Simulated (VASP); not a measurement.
## Lattice of NbAs2 across functionals and dispersion corrections

How close do the usual functionals, with and without dispersion, come to the cell of NbAs2? The levels: LDA, PBEsol, r2SCAN, r2SCAN + rVV10, rev-vdW-DF2, AM05 and optB88-vdW. The start is a cell from a database of measured crystal structures.

Program: VASP 6.6.1. Level of theory: LDA; plane waves and PAW (Nb_sv, As), in the first sound run; inputs show where later runs differ. Results are calculated unless marked as measured.

The database entry behind the starting cell differs from later determinations by our own check (b about 0.4 % long), so it need not match the best structure at ambient conditions.

**1. Set-up**

Before any relaxation, the start is as follows. Symmetry: C2/m, No. 12, monoclinic system. Conventional cell: a = 9.368 Å, b = 3.396 Å, c = 7.799 Å, α = 90.00°, β = 119.42°, γ = 90.00°. Nearest to Nb lie 8 As at 2.66 to 2.74 Å. Nearest to As lie 5 Nb at 2.70 to 2.74 Å. Nearest to As lie 1 As at 2.44 Å and 3 Nb at 2.66 to 2.67 Å. Farther neighbours are not listed.

Structure file:

```xyz
6
Lattice="4.6840 -1.6980 0.0000 4.6840 1.6980 0.0000 -3.8309 0.0000 6.7933" Properties=species:S:1:pos:R:3 pbc="T T T"
Nb    0.7217    0.0000    1.3349
Nb    4.8153    0.0000    5.4584
As    3.3872    0.0000    0.7364
As    2.1499    0.0000    6.0569
As    6.2483    0.0000    3.2064
As   -0.7112    0.0000    3.5868
```

**2. Relaxation with LDA**

The start need not lie at this functional's minimum. ISIF = 3 frees volume, shape and positions, and EDIFFG sets the threshold on forces and stress at which the search stops. LDA, the lowest rung, knows the local density alone.

Contents of INCAR:

```
SYSTEM = NbAs2
PREC = Accurate
ENCUT = 520
EDIFF = 1E-06
NELM = 100
ISMEAR = -1
SIGMA = 0.05
LREAL = .FALSE.
ALGO = Normal
GGA = CA
NBANDS = 29
LASPH = .TRUE.
LORBIT = 11
LWAVE = .FALSE.
LCHARG = .FALSE.
KPAR = 4
IBRION = 2
NSW = 60
ISIF = 3
EDIFFG = -0.01
```

Contents of POSCAR:

```
NbAs2
1.0
    4.6840000000     -1.6980000000      0.0000000000
    4.6840000000      1.6980000000      0.0000000000
   -3.8309299028      0.0000000000      6.7932596800
Nb As
2 4
Direct
    0.1574000000      0.1574000000      0.1965000000
    0.8426000000      0.8426000000      0.8035000000
    0.4059000000      0.4059000000      0.1084000000
    0.5941000000      0.5941000000      0.8916000000
    0.8600000000      0.8600000000      0.4720000000
    0.1400000000      0.1400000000      0.5280000000
```

Contents of KPOINTS:

```
Automatic mesh
0
Gamma
6 6 3
0 0 0
```

PAW data sets: Nb_sv and As (PBE family, release 64).

Run with:

```sh
$ mpirun -np 4 vasp_std
```

The program printed:

```text
[banner, memory and clock lines left out]
running    4 mpi-ranks, on    1 nodes
 distrk:  each k-point on    1 cores,    4 groups
 distr:  one band on    1 cores,    1 groups

 POSCAR found type information on POSCAR NbAs
 POSCAR found :  2 types and       6 ions
|                                                                             |
|               ----> ADVICE to this user running VASP <----                  |
|                                                                             |
|     You enforced a specific xc type in the INCAR file but a different       |
|     [... a line on the potential file left out ...]
|     I HOPE YOU KNOW WHAT YOU ARE DOING!                                     |
|                                                                             |

 LDA part: xc-table for (Slater(with rela. corr.)+CA(PZ))
 , standard interpolation
 POSCAR, INCAR and KPOINTS ok, starting setup
 FFT: planning ... GRIDC
 FFT: planning ... GRID_SOFT
 FFT: planning ... GRID
 WAVECAR not read
 entering main loop
       N       E                     dE             d eps       ncg     rms          rms(c)
DAV:   1     0.402629237256E+03    0.40263E+03   -0.23094E+04  1972   0.151E+03
DAV:   2    -0.125048821132E+02   -0.41513E+03   -0.40297E+03  2513   0.503E+02
DAV:   3    -0.468821809107E+02   -0.34377E+02   -0.33453E+02  3224   0.109E+02
DAV:   4    -0.498400210898E+02   -0.29578E+01   -0.29418E+01  3168   0.278E+01
DAV:   5    -0.499238812552E+02   -0.83860E-01   -0.83634E-01  3226   0.459E+00    0.118E+01
DAV:   6    -0.481175301869E+02    0.18064E+01   -0.13927E+01  3072   0.203E+01    0.404E+00
DAV:   7    -0.478404329357E+02    0.27710E+00   -0.20363E+00  3246   0.793E+00    0.283E+00
DAV:   8    -0.477879650954E+02    0.52468E-01   -0.19946E-01  2800   0.299E+00    0.739E-01
DAV:   9    -0.477867966599E+02    0.11684E-02   -0.33453E-02  3617   0.993E-01    0.376E-01
DAV:  10    -0.477862742894E+02    0.52237E-03   -0.62680E-03  3144   0.557E-01    0.705E-02
DAV:  11    -0.477862401778E+02    0.34112E-04   -0.58251E-04  3424   0.173E-01    0.315E-02
DAV:  12    -0.477862380249E+02    0.21529E-05   -0.58459E-05  2715   0.470E-02    0.563E-03
DAV:  13    -0.477862379685E+02    0.56384E-07   -0.51014E-06  2208   0.176E-02
   1 F= -.47786238E+02 E0= -.47783222E+02  d E =-.477862E+02
 curvature:   0.00 expect dE= 0.000E+00 dE for cont linesearch  0.000E+00
 trial: gam= 0.00000 g(F)=  0.918E-02 g(S)=  0.215E+00 ort = 0.000E+00 (trialstep = 0.100E+01)
 search vector abs. value=  0.224E+00
 bond charge predicted
       N       E                     dE             d eps       ncg     rms          rms(c)
DAV:   1    -0.491878234125E+02   -0.14016E+01   -0.49939E+01  2628   0.722E+01    0.985E+00
DAV:   2    -0.480145814857E+02    0.11732E+01   -0.61189E+00  2903   0.222E+01    0.355E+00
DAV:   3    -0.477361573069E+02    0.27842E+00   -0.53122E-01  2814   0.463E+00    0.154E+00
DAV:   4    -0.477115554879E+02    0.24602E-01   -0.41676E-01  3944   0.355E+00    0.114E+00
DAV:   5    -0.477220167849E+02   -0.10461E-01   -0.13146E-02  2350   0.842E-01    0.689E-01
DAV:   6    -0.477324842106E+02   -0.10467E-01   -0.34823E-02  3662   0.961E-01    0.541E-02
DAV:   7    -0.477326192000E+02   -0.13499E-03   -0.21744E-03  2749   0.314E-01    0.494E-02
DAV:   8    -0.477326253428E+02   -0.61428E-05   -0.13814E-04  3335   0.767E-02    0.378E-02
DAV:   9    -0.477326271432E+02   -0.18004E-05   -0.28599E-05  2628   0.428E-02    0.883E-03
DAV:  10    -0.477326264141E+02    0.72911E-06   -0.15959E-06  1493   0.146E-02
   2 F= -.47732626E+02 E0= -.47729608E+02  d E =0.536116E-01
[... from here on, the cycles between the ionic steps are left out ...]
   3 F= -.47833539E+02 E0= -.47830527E+02  d E =-.473006E-01
   4 F= -.47833543E+02 E0= -.47830531E+02  d E =-.473046E-01
   5 F= -.47835657E+02 E0= -.47832708E+02  d E =-.211492E-02
   6 F= -.47835695E+02 E0= -.47832754E+02  d E =-.215208E-02
   7 F= -.47836015E+02 E0= -.47833107E+02  d E =-.320230E-03
   8 F= -.47836016E+02 E0= -.47833111E+02  d E =-.321748E-03
   9 F= -.47836061E+02 E0= -.47833146E+02  d E =-.445407E-04
 trial-energy change:   -0.000045  1 .order   -0.000045   -0.000116    0.000025
 step:   0.7614(harm=  0.7614)  dis= 0.00094  next Energy=   -47.836064 (dE=-0.475E-04)
 bond charge predicted
       N       E                     dE             d eps       ncg     rms          rms(c)
DAV:   1    -0.478360686437E+02   -0.78054E-05   -0.62367E-04  2552   0.236E-01    0.225E-02
DAV:   2    -0.478360655591E+02    0.30846E-05   -0.78535E-05  2930   0.757E-02    0.864E-03
DAV:   3    -0.478360639752E+02    0.15838E-05   -0.30957E-06  1786   0.134E-02    0.502E-03
DAV:   4    -0.478360635220E+02    0.45326E-06   -0.29568E-06  1795   0.147E-02
  10 F= -.47836064E+02 E0= -.47833151E+02  d E =-.471618E-04
 curvature:  -0.46 expect dE=-0.255E-04 dE for cont linesearch -0.572E-07
 trial: gam= 0.45891 g(F)=  0.177E-04 g(S)=  0.371E-04 ort =-0.433E-05 (trialstep = 0.893E+00)
 search vector abs. value=  0.830E-04
 reached required accuracy - stopping structural energy minimisation
```

Run time: 3.1 min. Hardware: 4 MPI ranks of AMD EPYC 9R14 (Zen 4), shared host; peak memory 1.1 GiB; 12 min of CPU time.

Lines that name or quote the potential files are left out of all logs, and their timing lines are given in words.

OUTCAR, selected parts (step 2):

```text
ion  position               nearest neighbor table
   1  0.157  0.157  0.197-   5 2.66   5 2.66   6 2.67   3 2.70   3 2.70   3 2.73   4 2.74   4 2.74
                             2 3.04
   2  0.843  0.843  0.803-   6 2.66   6 2.66   5 2.67   4 2.70   4 2.70   4 2.73   3 2.74   3 2.74
                             1 3.04
   3  0.406  0.406  0.108-   1 2.70   1 2.70   1 2.73   2 2.74   2 2.74
   4  0.594  0.594  0.892-   2 2.70   2 2.70   2 2.73   1 2.74   1 2.74
   5  0.860  0.860  0.472-   6 2.44   1 2.66   1 2.66   2 2.67   6 2.86   6 2.86
   6  0.140  0.140  0.528-   5 2.44   2 2.66   2 2.66   1 2.67   5 2.86   5 2.86

  LATTYP: Found a base centered monoclinic cell.
 ALAT       =     9.3680000000
 B/A-ratio  =     0.3625106746
 C/A-ratio  =     0.8325149445
 COS(beta)  =    -0.4912078347

 Subroutine GETGRP returns: Found  4 space group operations
 (whereof  4 operations were pure point group operations)

The static configuration has the point symmetry C_2h.

 Found     34 irreducible k-points:

   k-points           NKPTS =     34   k-points in BZ     NKDIM =     34   number of bands    NBANDS=     29

   dimension x,y,z NGX =    40 NGY =   40 NGZ =   60
   dimension x,y,z NGXF=    80 NGYF=   80 NGZF=  120

   ENCUT  =  520.0 eV  38.22 Ry    6.18 a.u.   9.26  9.26 14.50*2*pi/ulx,y,z

   NELECT =      46.0000    total number of electrons

 k-points in reciprocal lattice and weights: Automatic mesh
   0.00000000  0.00000000  0.00000000       0.009
   0.16666667  0.00000000  0.00000000       0.037
   0.33333333  0.00000000  0.00000000       0.037
   0.50000000  0.00000000  0.00000000       0.019
   0.16666667  0.16666667  0.00000000       0.019
   0.33333333  0.16666667  0.00000000       0.037
   0.50000000  0.16666667  0.00000000       0.037
  -0.33333333  0.16666667 -0.00000000       0.037
  -0.16666667  0.16666667  0.00000000       0.019
[...]
-0.16666667 -0.33333333  0.33333333       0.037
  -0.16666667 -0.16666667  0.33333333       0.019

 average (electrostatic) potential at core
       1 -79.8587       2 -79.8587       3 -45.5549       4 -45.5549       5 -45.7709
       6 -45.7709

 E-fermi :   8.2767

 k-point     1 :       0.0000    0.0000    0.0000
  band No.  band energies     occupation
    ...
     19       6.5190      2.00000
     20       6.5650      2.00000
     21       7.1911      2.00000
     22       7.4942      2.00000
     23       8.1339      1.89141
     24       9.1808      0.00000
     25       9.6346      0.00000
     26      10.4572      0.00000
     27      11.2710      0.00000
     28      11.3793      0.00000
    ...

 k-point     2 :       0.1667    0.0000    0.0000
  band No.  band energies     occupation
    ...
     19       6.1618      2.00000
     20       6.5070      2.00000
     21       6.8089      2.00000
     22       7.0081      2.00000
     23       7.9521      1.99698
     24       9.4759      0.00000
     25       9.5210      0.00000
     26      10.3074      0.00000
     27      10.6997      0.00000
     28      11.3198      0.00000
    ...

 k-point     3 :       0.3333    0.0000    0.0000
  band No.  band energies     occupation
    ...
     19       5.9471      2.00000
     20       6.3644      2.00000
     21       6.5562      2.00000
     22       6.5972      2.00000
     23       7.2242      2.00000
     24       9.5799      0.00000
     25       9.8823      0.00000
     26      10.4327      0.00000
     27      10.6858      0.00000
     28      11.1752      0.00000
    ...

  Total        0.0515420      0.0332960      0.0153538      0.0000000      0.0000000     -0.0175749
  in kB        0.7883017      0.5092405      0.2348258      0.0000000      0.0000000     -0.2687969
  external PRESSURE =       0.5107894 kB  Pullay stress =       0.0000000 kB

  energy-cutoff  :      520.00
  volume of cell :      104.76
      direct lattice vectors                 reciprocal lattice vectors
     4.649525048 -1.672641923  0.003724345     0.107489298 -0.298928296  0.060632284
     4.649525048  1.672641923  0.003724345     0.107489298  0.298928296  0.060632284
    -3.797347334  0.000000000  6.731961508    -0.000118933  0.000000000  0.148478028

 POSITION                                       TOTAL-FORCE (eV/Angst)
 -----------------------------------------------------------------------------------
      0.71779      0.00000      1.31881        -0.006505      0.000000     -0.000479
      4.78391      0.00000      5.42060         0.006505      0.000000      0.000479
      3.35723      0.00000      0.73339        -0.007259      0.000000      0.001996
      2.14447      0.00000      6.00602         0.007259      0.000000     -0.001996
      6.19549      0.00000      3.18028         0.001533      0.000000     -0.009077
     -0.69379      0.00000      3.55913        -0.001533      0.000000      0.009077
 -----------------------------------------------------------------------------------
    total drift:                               -0.000000     -0.000000      0.000000

  FREE ENERGIE OF THE ION-ELECTRON SYSTEM (eV)
  ---------------------------------------------------
  free  energy   TOTEN  =       -47.8360635220 eV

  energy  without entropy=      -47.8302375950  energy(sigma->0) =      -47.83315056

 reached required accuracy - stopping structural energy minimisation

 total charge
# of ion       s       p       d       tot
------------------------------------------
    1        2.164   6.023   2.521  10.708
    2        2.164   6.023   2.521  10.708
    3        1.235   1.542   0.060   2.837
    4        1.235   1.542   0.060   2.837
    5        1.246   1.515   0.067   2.828
    6        1.246   1.515   0.067   2.828
--------------------------------------------------
tot          9.291  18.161   5.295  32.746

[... 3 further parts left out ...]
```

CONTCAR:

```
NbAs2
   1.00000000000000
     4.6495250477242092   -1.6726419226311400    0.0037243451657265
     4.6495250477242092    1.6726419226311400    0.0037243451657265
    -3.7973473340285699    0.0000000000000000    6.7319615076559352
  Nb              As
     2     4
Direct
     0.1571175042114381    0.1571175042114381    0.1957285504935016
     0.8428824957885619    0.8428824957885619    0.8042714495064984
     0.4053336706511301    0.4053336706511301    0.1084937083576745
     0.5946663293488699    0.5946663293488699    0.8915062916423255
     0.8587767836589235    0.8587767836589235    0.4714649922249334
     0.1412232163410763    0.1412232163410763    0.5285350077750666
```

The k-mesh is coarse for a metal. The PAW data sets were made with PBE, though LDA sets exist; this is a small mismatch. The run keeps the 4 symmetry operations of its start, so it cannot find a distortion of lower symmetry.

Step by step:

| step | energy less that of the first step (eV) | largest force (eV/Å) | pressure (GPa) | volume (Å³) |
| --- | --- | --- | --- | --- |
| 1 | 0.0000 | 0.2649 | -4.40 | 108.06 |
| 2 | 0.0536 | 0.4377 | 7.47 | 100.51 |
| 3 | -0.0473 | 0.0887 | 0.01 | 104.90 |
| 4 | -0.0473 | 0.0929 | 0.07 | 104.84 |
| 5 | -0.0494 | 0.0476 | 0.03 | 104.81 |
| 6 | -0.0495 | 0.0414 | 0.02 | 104.80 |
| 7 | -0.0498 | 0.0217 | -0.06 | 104.83 |
| 8 | -0.0498 | 0.0214 | -0.07 | 104.84 |
| 9 | -0.0498 | 0.0098 | 0.07 | 104.74 |
| 10 | -0.0498 | 0.0092 | 0.05 | 104.76 |

| cell as run | before | after | change |
| --- | --- | --- | --- |
| a (Å) | 4.982 | 4.941 | -0.8 % |
| b (Å) | 4.982 | 4.941 | -0.8 % |
| c (Å) | 7.799 | 7.729 | -0.9 % |
| α (°) | 117.50 | 117.49 | -0.0 % |
| β (°) | 117.50 | 117.49 | -0.0 % |
| γ (°) | 39.85 | 39.57 | -0.7 % |
| volume (Å³/atom) | 18.01 | 17.46 | -3.1 % |

The atoms that moved most (Å, as changes of fractional coordinates times the final cell):

| atom | dx | dy | dz | length |
| --- | --- | --- | --- | --- |
| As6 | 0.009 | 0.000 | 0.004 | 0.010 |
| As5 | -0.009 | 0.000 | -0.004 | 0.010 |
| As4 | 0.006 | 0.000 | -0.001 | 0.006 |
| As3 | -0.006 | 0.000 | 0.001 | 0.006 |
| Nb1 | 0.000 | 0.000 | -0.005 | 0.005 |
| Nb2 | 0.000 | 0.000 | 0.005 | 0.005 |

The relaxed structure:

```
Nb As
1.0
     4.64953   -1.67264    0.00372
     4.64953    1.67264    0.00372
    -3.79735    0.00000    6.73196
Nb As
2 4
Direct
  0.15712 0.15712 0.19573
  0.84288 0.84288 0.80427
  0.40533 0.40533 0.10849
  0.59467 0.59467 0.89151
  0.85878 0.85878 0.47146
  0.14122 0.14122 0.52854
```

This step gave:

```yaml
electrons: 46
bands: 29
irreducible_k_points: 34
symmetry_operations: 4
free_energy_toten: -47.84 eV
energy_at_zero_smearing: -47.83 eV
fermi_energy: 8.277 eV
pressure: 0.05108 GPa
metallic: yes
scf_cycles_over_all_ionic_steps: 68
```

It ends with a largest force of 0.009 eV/Å and a pressure of 0.05 GPa. The volume lies -3.1 % from that of the database's start, which holds the thermal and zero-point expansion of its experiment. LDA is known to overbind. The conventional cell has a = 9.299, b = 3.345 and c = 7.729 Å.

(Part 1 of 3 ends here.)

[Lines on the potential files, build, host, timing and source positions are cut from VASP's logs without a mark.]

[Logs are printed without paths, hosts, clocks, repeated set-up lines and the standing remarks that a program may print on its own settings, such as how far it seeks lower states.]

[Hosts, paths, dates, database ids (printed as entryN), source tags and the programs' standing remarks are cut or masked in the printed files.]

[A measured line is paired with the nearest computed mode of its activity, which favours agreement.]

[In band tables of VASP the shares of atoms and orbitals are scaled to a sum of 1 inside the atoms' spheres.]
